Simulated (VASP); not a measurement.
# ZrCu (Pm-3m) in VASP: a series of runs

ZrCu is run at these levels: r2SCAN; tasks: single point.

Everything below comes from runs of VASP 6.6.1. Logs are shortened: lines on timing, memory, paths and dates and some standing lists are left out, and cuts for length are marked.

### Step 1. The cell of the first run

Symmetry: Pm-3m, No. 221, cubic system. The conventional cell has a = 3.183 Å, b = 3.183 Å, c = 3.183 Å, α = 90.00°, β = 90.00°, γ = 90.00°. Within 3.6 Å of Zr (site symmetry m-3m) lie 8 Cu at 2.76 Å and 6 Zr at 3.18 Å. Within 3.6 Å of Cu (site symmetry m-3m) lie 8 Zr at 2.76 Å and 6 Cu at 3.18 Å.

### Step 2. Single point, r2SCAN

Contents of POSCAR:

```
ZrCu
1.0
    3.1834396582      0.0000000000      0.0000000000
    0.0000000000      3.1834396582      0.0000000000
    0.0000000000      0.0000000000      3.1834396582
Zr Cu
1 1
Direct
    0.5000000000      0.5000000000      0.5000000000
    0.0000000000      0.0000000000      0.0000000000
```

Contents of INCAR.step1:

```
SYSTEM = ZrCu
PREC = Accurate
ENCUT = 520
ISMEAR = 1
SIGMA = 0.05
LREAL = .False.
LASPH = .True.
NELM = 80
NBANDS = 18
GGA = PE
ALGO = Normal
EDIFF = 1E-4
LWAVE = .True.
LCHARG = .False.
```

Contents of INCAR.step2:

```
SYSTEM = ZrCu
PREC = Accurate
ENCUT = 520
EDIFF = 1E-6
ISMEAR = 1
SIGMA = 0.05
LREAL = .False.
LASPH = .True.
NELM = 80
ALGO = Normal
ISIF = 2
LWAVE = .False.
LCHARG = .False.
METAGGA = R2SCAN
LMIXTAU = .True.
NBANDS = 18
ISTART = 1
```

Contents of KPOINTS:

```
regular mesh
0
Gamma
  7 7 7
  0 0 0
```

Potentials or basis: VASP PAW PBE potentials, release 64 (Zr_sv, Cu).

Run with:

```bash
> cat potpaw_PBE.64/Zr_sv/POTCAR potpaw_PBE.64/Cu/POTCAR > POTCAR
> cp INCAR.step1 INCAR
> mpirun -np 1 vasp_std > vasp.out
> cp INCAR.step2 INCAR
> mpirun -np 1 vasp_std > vasp.out
```

OUTCAR:

```text
SYSTEM = ZrCu
   PREC = Accurate
   ENCUT = 520
   EDIFF = 1E-6
   ISMEAR = 1
   LREAL = .False.
   LASPH = .True.
   NELM = 80
   ISIF = 2
   METAGGA = R2SCAN
   ISTART = 1

 ion  position               nearest neighbor table
   1  0.500  0.500  0.500-   2 2.76   2 2.76   2 2.76   2 2.76   2 2.76   2 2.76   2 2.76   2 2.76

   2  0.000  0.000  0.000-   1 2.76   1 2.76   1 2.76   1 2.76   1 2.76   1 2.76   1 2.76   1 2.76

  LATTYP: Found a simple cubic cell.
 ALAT       =     3.1834396582

  Lattice vectors:

 A1 = (   3.1834396582,   0.0000000000,   0.0000000000)
 A2 = (   0.0000000000,   3.1834396582,   0.0000000000)
 A3 = (   0.0000000000,   0.0000000000,   3.1834396582)

Analysis of symmetry for initial positions (statically):
=====================================================================
 Subroutine PRICEL returns:
 Original cell was already a primitive cell.

 Routine SETGRP: Setting up the symmetry group for a
 simple cubic supercell.

 Subroutine GETGRP returns: Found 48 space group operations
 (whereof 48 operations were pure point group operations)
 out of a pool of 48 trial point group operations.

The static configuration has the point symmetry O_h .

Analysis of symmetry for dynamics (positions and initial velocities):
=====================================================================
 Subroutine PRICEL returns:
 Original cell was already a primitive cell.

 Routine SETGRP: Setting up the symmetry group for a
 simple cubic supercell.

 Subroutine GETGRP returns: Found 48 space group operations
 (whereof 48 operations were pure point group operations)
 out of a pool of 48 trial point group operations.

The dynamic configuration has the point symmetry O_h .

 Subroutine INISYM returns: Found 48 space group operations
 (whereof 48 operations are pure point group operations),
 and found     1 'primitive' translations

----------------------------------------------------------------------------------------

                                     Primitive cell

  volume of cell :      32.2619

  direct lattice vectors                    reciprocal lattice vectors
     3.183439658  0.000000000  0.000000000     0.314125634  0.000000000  0.000000000
     0.000000000  3.183439658  0.000000000     0.000000000  0.314125634  0.000000000
     0.000000000  0.000000000  3.183439658     0.000000000  0.000000000  0.314125634

  length of vectors
     3.183439658  3.183439658  3.183439658     0.314125634  0.314125634  0.314125634

[... 74 lines left out ...]
   NELM   =     80;   NELMIN=  2; NELMDL=  0     # of ELM steps
   EDIFF  = 0.1E-05   stopping-criterion for ELM
   LREAL  =      F    real-space projection
   EDIFFG = 0.1E-04   stopping-criterion for IOM
   NSW    =      0    number of steps for IOM
   IBRION =     -1    ionic relax: 0-MD 1-quasi-New 2-CG
   NFREE  =      0    steps in history (QN), initial steepest desc. (CG)
   ISIF   =      2    stress and relaxation
   ISYM   =      2    0-nonsym 1-usesym 2-fastsym
   POTIM  = 0.5000    time-step for ionic-motion
   TEBEG  =    0.0;   TEEND  =   0.0 temperature during run
   PSTRESS=    0.0 pullay stress
   NELECT =      23.0000    total number of electrons
   NUPDOWN=      -1.0000    fix difference up-down
   EMIN   =  10.00;   EMAX   =-10.00  energy-range for DOS
   EFERMI =   0.00;   METHOD = LEGACY
   ISMEAR =     1;   SIGMA  =   0.05  broadening in eV -4-tet -1-fermi 0-gaus
   EFERMI_NEDOS =   21; number of points for ismear=-14 and -15
   IALGO  =     38    algorithm
   IMIX   =      4    mixing-type and parameters
     AMIX     =   0.40;   BMIX     =  1.00
     AMIX_MAG =   1.60;   BMIX_MAG =  1.00
  volume/ion in A,a.u.               =      16.13       108.86
  Fermi-wavevector in a.u.,A,eV,Ry     =   1.462472  2.763671 29.100462  2.138824
  Thomas-Fermi vector in A             =   2.578681
   LORBIT       =      0    0 simple, 1 ext, 2 COOP (PROOUT), +10 PAW based schemes
   METAGGA = R2SCAN    functional components
   LHFCALC =     F    Hartree Fock is set to
   AEXX    =    0.0000 exact exchange contribution
   IVDW    =     0    specifies the selected vdW correction
   LEPSILON=     F    determine dielectric tensor
   LRPA    =     F    only Hartree local field effects (RPA)
 non-spin polarized calculation
 Methfessel and Paxton  Order N= 1 SIGMA  =   0.05
  energy-cutoff  :      520.00
  volume of cell :       32.26
 maximum number of plane-waves:       895
 NGX is ok and might be reduce to    24
   NGX = 11   NGY = 11   NGZ = 11

 number of electron      23.0000032 magnetization

 Free energy of the ion-electron system (eV)
  ---------------------------------------------------
  ext. energy  EPLUGINS =         0.00000000
  ---------------------------------------------------
  free energy    TOTEN  =       -33.67833135 eV

  energy without entropy =      -33.67730306  energy(sigma->0) =      -33.67798859

 E-fermi :   9.5050     XC(G=0): -13.0901

 val. band max:        9.5047416745   @ k =   0.2857   0.1429   0.1429
 cond. band min:       9.5083541247   @ k =   0.1429   0.1429   0.0000
 fundamental gap:      0.0036124503
 Fermi energy:         9.5049921516

 k-point     1 :       0.0000    0.0000    0.0000
  band No.  band energies     occupation
      1     -40.9039      2.00000
      2     -17.9867      2.00000
      3     -17.9867      2.00000
      4     -17.9867      2.00000
      5       1.6097      2.00000
      6       4.8068      2.00000
[... 397 lines left out ...]
      5       5.6358      2.00000
      6       5.7815      2.00000
[... 10 lines left out ...]
     17      18.3600      0.00000
     18      18.3600      0.00000

------------------------ aborting loop because EDIFF is reached ----------------------------------------

  FORCE on cell =-STRESS in cart. coord.  units (eV):
  Direction    XX          YY          ZZ          XY          YZ          ZX
  --------------------------------------------------------------------------------------
  -------------------------------------------------------------------------------------
  Total        2.0373447      2.0373447      2.0373447      0.0000000      0.0000000     -0.0000000
  in kB      101.1778011    101.1778011    101.1778011      0.0000000      0.0000000     -0.0000000
  external PRESSURE =     101.1778011 kB  Pullay stress =       0.0000000 kB

 VOLUME and BASIS-vectors are now :
 -----------------------------------------------------------------------------
  energy-cutoff  :      520.00
  volume of cell :       32.26
      direct lattice vectors                 reciprocal lattice vectors
     3.183439658  0.000000000  0.000000000     0.314125634  0.000000000  0.000000000
     0.000000000  3.183439658  0.000000000     0.000000000  0.314125634  0.000000000
     0.000000000  0.000000000  3.183439658     0.000000000  0.000000000  0.314125634

 POSITION                                       TOTAL-FORCE (eV/Angst)
 -----------------------------------------------------------------------------------
      1.59172      1.59172      1.59172         0.000000      0.000000      0.000000
      0.00000      0.00000      0.00000         0.000000      0.000000      0.000000
 -----------------------------------------------------------------------------------
    total drift:                                0.000000      0.000000     -0.000000

  FREE ENERGIE OF THE ION-ELECTRON SYSTEM (eV)
  ---------------------------------------------------
  free  energy   TOTEN  =       -33.6783313469 eV

  energy  without entropy=      -33.6773030638  energy(sigma->0) =      -33.67798859
```

It took 20 s on 1 thread of Intel Xeon 6975P-C (Granite Rapids), shared host; peak memory 0.14 GiB.

Results:

```
Free energy            : -33.6783 eV
Pressure               : 10.1 GPa
Band gap on the k mesh : zero (an odd number of electrons rules out a gap without spin polarisation)
```

Caveat: the cell stands under pressure; the PAW data sets were made with another functional, which shifts forces and pressure a little.

### Step 3. Single point, r2SCAN

This run uses another cell than the first one, of 16.65 Å³/atom.

Contents of POSCAR:

```
ZrCu
1.0
    3.2173502163      0.0000000000      0.0000000000
    0.0000000000      3.2173502163      0.0000000000
    0.0000000000      0.0000000000      3.2173502163
Zr Cu
1 1
Direct
    0.5000000000      0.5000000000      0.5000000000
    0.0000000000      0.0000000000      0.0000000000
```

Contents of INCAR.step1:

```
PREC = Accurate
ENCUT = 520
ISMEAR = 1
SIGMA = 0.05
LREAL = F
LASPH = T
NELM = 100
NBANDS = 18
GGA = PE
ALGO = Normal
EDIFF = 1E-4
LWAVE = T
LCHARG = F
```

Contents of INCAR.step2:

```
PREC = Accurate
ENCUT = 520
EDIFF = 1E-6
ISMEAR = 1
SIGMA = 0.05
LREAL = F
LASPH = T
NELM = 100
ALGO = Normal
ISIF = 2
LWAVE = F
LCHARG = F
METAGGA = R2SCAN
LMIXTAU = T
NBANDS = 18
ISTART = 1
```

Contents of KPOINTS:

```
regular mesh
0
Gamma
  7 7 7
```

Potentials or basis: VASP PAW PBE potentials, release 64 (Zr_sv, Cu).

Run with:

```bash
> cat potpaw_PBE.64/Zr_sv/POTCAR potpaw_PBE.64/Cu/POTCAR > POTCAR
> cp INCAR.step1 INCAR
> mpirun -np 1 vasp_std > vasp.out
> cp INCAR.step2 INCAR
> mpirun -np 1 vasp_std > vasp.out
```

OUTCAR:

```text
PREC = Accurate
   ENCUT = 520
   EDIFF = 1E-6
   ISMEAR = 1
   LREAL = F
   LASPH = T
   NELM = 100
   ISIF = 2
   METAGGA = R2SCAN
   ISTART = 1

 ion  position               nearest neighbor table
   1  0.500  0.500  0.500-   2 2.79   2 2.79   2 2.79   2 2.79   2 2.79   2 2.79   2 2.79   2 2.79

   2  0.000  0.000  0.000-   1 2.79   1 2.79   1 2.79   1 2.79   1 2.79   1 2.79   1 2.79   1 2.79

  LATTYP: Found a simple cubic cell.
 ALAT       =     3.2173502163

  Lattice vectors:

 A1 = (   3.2173502163,   0.0000000000,   0.0000000000)
 A2 = (   0.0000000000,   3.2173502163,   0.0000000000)
 A3 = (   0.0000000000,   0.0000000000,   3.2173502163)

Analysis of symmetry for initial positions (statically):
=====================================================================
 Subroutine PRICEL returns:
 Original cell was already a primitive cell.

 Routine SETGRP: Setting up the symmetry group for a
 simple cubic supercell.

 Subroutine GETGRP returns: Found 48 space group operations
[... 156 lines left out ...]
  ---------------------------------------------------
  free energy    TOTEN  =       -33.72807520 eV

  energy without entropy =      -33.72708815  energy(sigma->0) =      -33.72774618

 E-fermi :   9.1200     XC(G=0): -12.9089

 val. band max:        9.1168887307   @ k =   0.1429   0.1429   0.0000
 cond. band min:       9.1249768609   @ k =   0.2857   0.1429   0.1429
 fundamental gap:      0.0080881303
 Fermi energy:         9.1200141879

 k-point     1 :       0.0000    0.0000    0.0000
  band No.  band energies     occupation
      1     -41.3700      2.00000
      2     -18.4657      2.00000
      3     -18.4657      2.00000
      4     -18.4657      2.00000
      5       1.3489      2.00000
      6       4.5888      2.00000
[... 397 lines left out ...]
      5       5.3647      2.00000
      6       5.4956      2.00000
[... 10 lines left out ...]
     17      17.6579      0.00000
     18      17.6579      0.00000

------------------------ aborting loop because EDIFF is reached ----------------------------------------

  FORCE on cell =-STRESS in cart. coord.  units (eV):
  Direction    XX          YY          ZZ          XY          YZ          ZX
  --------------------------------------------------------------------------------------
  -------------------------------------------------------------------------------------
  Total        1.0624149      1.0624149      1.0624149      0.0000000      0.0000000     -0.0000000
  in kB       51.1104533     51.1104533     51.1104533      0.0000000      0.0000000     -0.0000000
  external PRESSURE =      51.1104533 kB  Pullay stress =       0.0000000 kB

 VOLUME and BASIS-vectors are now :
 -----------------------------------------------------------------------------
  energy-cutoff  :      520.00
  volume of cell :       33.30
      direct lattice vectors                 reciprocal lattice vectors
     3.217350216  0.000000000  0.000000000     0.310814780  0.000000000  0.000000000
     0.000000000  3.217350216  0.000000000     0.000000000  0.310814780  0.000000000
     0.000000000  0.000000000  3.217350216     0.000000000  0.000000000  0.310814780

 POSITION                                       TOTAL-FORCE (eV/Angst)
 -----------------------------------------------------------------------------------
      1.60868      1.60868      1.60868         0.000000      0.000000      0.000000
      0.00000      0.00000      0.00000         0.000000      0.000000      0.000000
 -----------------------------------------------------------------------------------
    total drift:                                0.000000      0.000000     -0.000000

  FREE ENERGIE OF THE ION-ELECTRON SYSTEM (eV)
  ---------------------------------------------------
  free  energy   TOTEN  =       -33.7280751997 eV

  energy  without entropy=      -33.7270881537  energy(sigma->0) =      -33.72774618
```

OSZICAR.step1:

```text
N       E                     dE             d eps       ncg     rms          rms(c)
DAV:   1     0.181731392466E+03    0.18173E+03   -0.11847E+04   760   0.169E+03
DAV:   2    -0.150655936992E+00   -0.18188E+03   -0.17552E+03   738   0.367E+02
DAV:   3    -0.136504479380E+02   -0.13500E+02   -0.13160E+02  1176   0.954E+01
DAV:   4    -0.142313378098E+02   -0.58089E+00   -0.57417E+00  1002   0.154E+01
DAV:   5    -0.142542570905E+02   -0.22919E-01   -0.22894E-01  1012   0.284E+00    0.176E+01
DAV:   6    -0.155371971689E+02   -0.12829E+01   -0.40471E+01   764   0.142E+02    0.107E+01
DAV:   7    -0.124755954549E+02    0.30616E+01   -0.84872E+00   790   0.544E+01    0.331E+00
DAV:   8    -0.125531165647E+02   -0.77521E-01   -0.13784E+00  1164   0.224E+01    0.338E+00
DAV:   9    -0.124184394019E+02    0.13468E+00   -0.79422E-01   894   0.197E+01    0.783E-01
DAV:  10    -0.124166272529E+02    0.18121E-02   -0.46382E-02  1092   0.372E+00    0.442E-01
DAV:  11    -0.124153922078E+02    0.12350E-02   -0.27306E-03   942   0.481E-01    0.201E-01
DAV:  12    -0.124148493641E+02    0.54284E-03   -0.12003E-03  1106   0.698E-01    0.628E-02
DAV:  13    -0.124148276841E+02    0.21680E-04   -0.62846E-05   430   0.121E-01
   1 F= -.12414828E+02 E0= -.12414595E+02  d E =-.697693E-03
```

Run time: 19 s. Hardware: 1 thread of Intel Xeon 6975P-C (Granite Rapids), shared host; peak memory 0.14 GiB.

What came out:

```yaml
Free_energy: -33.7281 eV
Pressure: 5.1 GPa
Band_gap_on_the_k_mesh: zero (an odd number of electrons rules out a gap without spin polarisation)
```

Levels at points of the mesh, in eV from the Fermi level:
```
           k point  band 10  band 11  band 12  band 13  band 14  band 15
(0.00, 0.00, 0.00)    -3.26    -0.12    -0.12     4.42     4.42     4.42
```

Caveat: the cell stands under pressure; the PAW data sets were made with another functional, which shifts forces and pressure a little.

### Step 4. Single point, r2SCAN

This run uses another cell than the first one, of 17.02 Å³/atom.

Contents of POSCAR:

```
ZrCu
1.0
    3.2406736361      0.0000000000      0.0000000000
    0.0000000000      3.2406736361      0.0000000000
    0.0000000000      0.0000000000      3.2406736361
Zr Cu
1 1
Direct
    0.5000000000      0.5000000000      0.5000000000
    0.0000000000      0.0000000000      0.0000000000
```

Contents of INCAR.step1:

```
ALGO = Normal
EDIFF = 1E-4
ENCUT = 520
GGA = PE
ISMEAR = 1
LASPH = True
LCHARG = False
LREAL = False
LWAVE = True
NBANDS = 18
NELM = 80
PREC = Accurate
SIGMA = 0.05
```

Contents of INCAR.step2:

```
ALGO = Normal
EDIFF = 1E-7
ENCUT = 520
ISIF = 2
ISMEAR = 1
ISTART = 1
LASPH = True
LCHARG = False
LMIXTAU = True
LREAL = False
LWAVE = False
METAGGA = R2SCAN
NBANDS = 18
NELM = 80
PREC = Accurate
SIGMA = 0.05
```

Contents of KPOINTS:

```
k-points
0
Gamma
  7 7 7
```

Run with:

```bash
> cat potpaw_PBE.64/Zr_sv/POTCAR potpaw_PBE.64/Cu/POTCAR > POTCAR
> cp INCAR.step1 INCAR
> mpirun -np 1 vasp_std > vasp.out
> cp INCAR.step2 INCAR
> mpirun -np 1 vasp_std > vasp.out
```

Run time: 23 s. Hardware: 1 thread of Intel Xeon 6975P-C (Granite Rapids), shared host; peak memory 0.14 GiB.

It converged, with:

- Free energy: -33.7446 eV
- Pressure: 2.1 GPa
- Band gap on the k mesh: zero (an odd number of electrons rules out a gap without spin polarisation)

Levels at points of the mesh, in eV from the Fermi level:
| k point | band 8 | band 9 | band 10 | band 11 | band 12 | band 13 | band 14 | band 15 | band 16 | band 17 |
| --- | --- | --- | --- | --- | --- | --- | --- | --- | --- | --- |
| (0.00, 0.00, 0.00) | -3.19 | -3.19 | -3.19 | -0.11 | -0.11 | 4.32 | 4.32 | 4.32 | 7.30 | 7.30 |

Caveat: the PAW data sets were made with another functional, which shifts forces and pressure a little.

### Step 5. Single point, r2SCAN

This run uses another cell than the first one, of 17.27 Å³/atom.

Contents of POSCAR:

```
ZrCu
1.0
    3.2569755172      0.0000000000      0.0000000000
    0.0000000000      3.2569755172      0.0000000000
    0.0000000000      0.0000000000      3.2569755172
Zr Cu
1 1
Direct
    0.5000000000      0.5000000000      0.5000000000
    0.0000000000      0.0000000000      0.0000000000
```

Contents of INCAR.step1:

```
SYSTEM = ZrCu
ALGO     = Normal         ! electronic algorithm
EDIFF    = 1E-4           ! SCF threshold, eV
ENCUT    = 520            ! plane-wave cutoff, eV
GGA      = PE             ! functional
ISMEAR   = 1              ! smearing method
LASPH    = .True.         ! aspherical terms in the spheres
LCHARG   = .False.        ! write CHGCAR
LREAL    = .False.        ! projectors in reciprocal space
LWAVE    = .True.         ! write WAVECAR
NBANDS   = 18             ! bands
NELM     = 80             ! most SCF steps
PREC     = Accurate       ! precision mode
SIGMA    = 0.05           ! smearing width, eV
```

Contents of INCAR.step2:

```
SYSTEM = ZrCu
ALGO     = Normal         ! electronic algorithm
EDIFF    = 1E-7           ! SCF threshold, eV
ENCUT    = 520            ! plane-wave cutoff, eV
ISIF     = 2              ! what is computed and relaxed
ISMEAR   = 1              ! smearing method
ISTART   = 1            
LASPH    = .True.         ! aspherical terms in the spheres
LCHARG   = .False.        ! write CHGCAR
LMIXTAU  = .True.       
LREAL    = .False.        ! projectors in reciprocal space
LWAVE    = .False.        ! write WAVECAR
METAGGA  = R2SCAN         ! meta-GGA
NBANDS   = 18             ! bands
NELM     = 80             ! most SCF steps
PREC     = Accurate       ! precision mode
SIGMA    = 0.05           ! smearing width, eV
```

Contents of KPOINTS:

```
k-points
0
Gamma
  7 7 7
  0 0 0
```

Run with:

```bash
> cat potpaw_PBE.64/Zr_sv/POTCAR potpaw_PBE.64/Cu/POTCAR > POTCAR
> cp INCAR.step1 INCAR
> mpirun -np 1 vasp_std > vasp.out
> cp INCAR.step2 INCAR
> mpirun -np 1 vasp_std > vasp.out
```

It took 23 s on 1 thread of Intel Xeon 6975P-C (Granite Rapids), shared host; peak memory 0.14 GiB.

It converged, with:

```yaml
Free_energy: -33.7482 eV
Pressure: 0.1 GPa
Band_gap_on_the_k_mesh: zero (an odd number of electrons rules out a gap without spin polarisation)
```

Levels at points of the mesh, in eV from the Fermi level:
| k point | band 8 | band 9 | band 10 | band 11 | band 12 | band 13 | band 14 | band 15 | band 16 | band 17 |
| --- | --- | --- | --- | --- | --- | --- | --- | --- | --- | --- |
| (0.00, 0.00, 0.00) | -3.15 | -3.15 | -3.15 | -0.11 | -0.11 | 4.24 | 4.24 | 4.24 | 7.22 | 7.22 |

Caveat: the PAW data sets were made with another functional, which shifts forces and pressure a little.

(Part 1 of 2 ends here.)
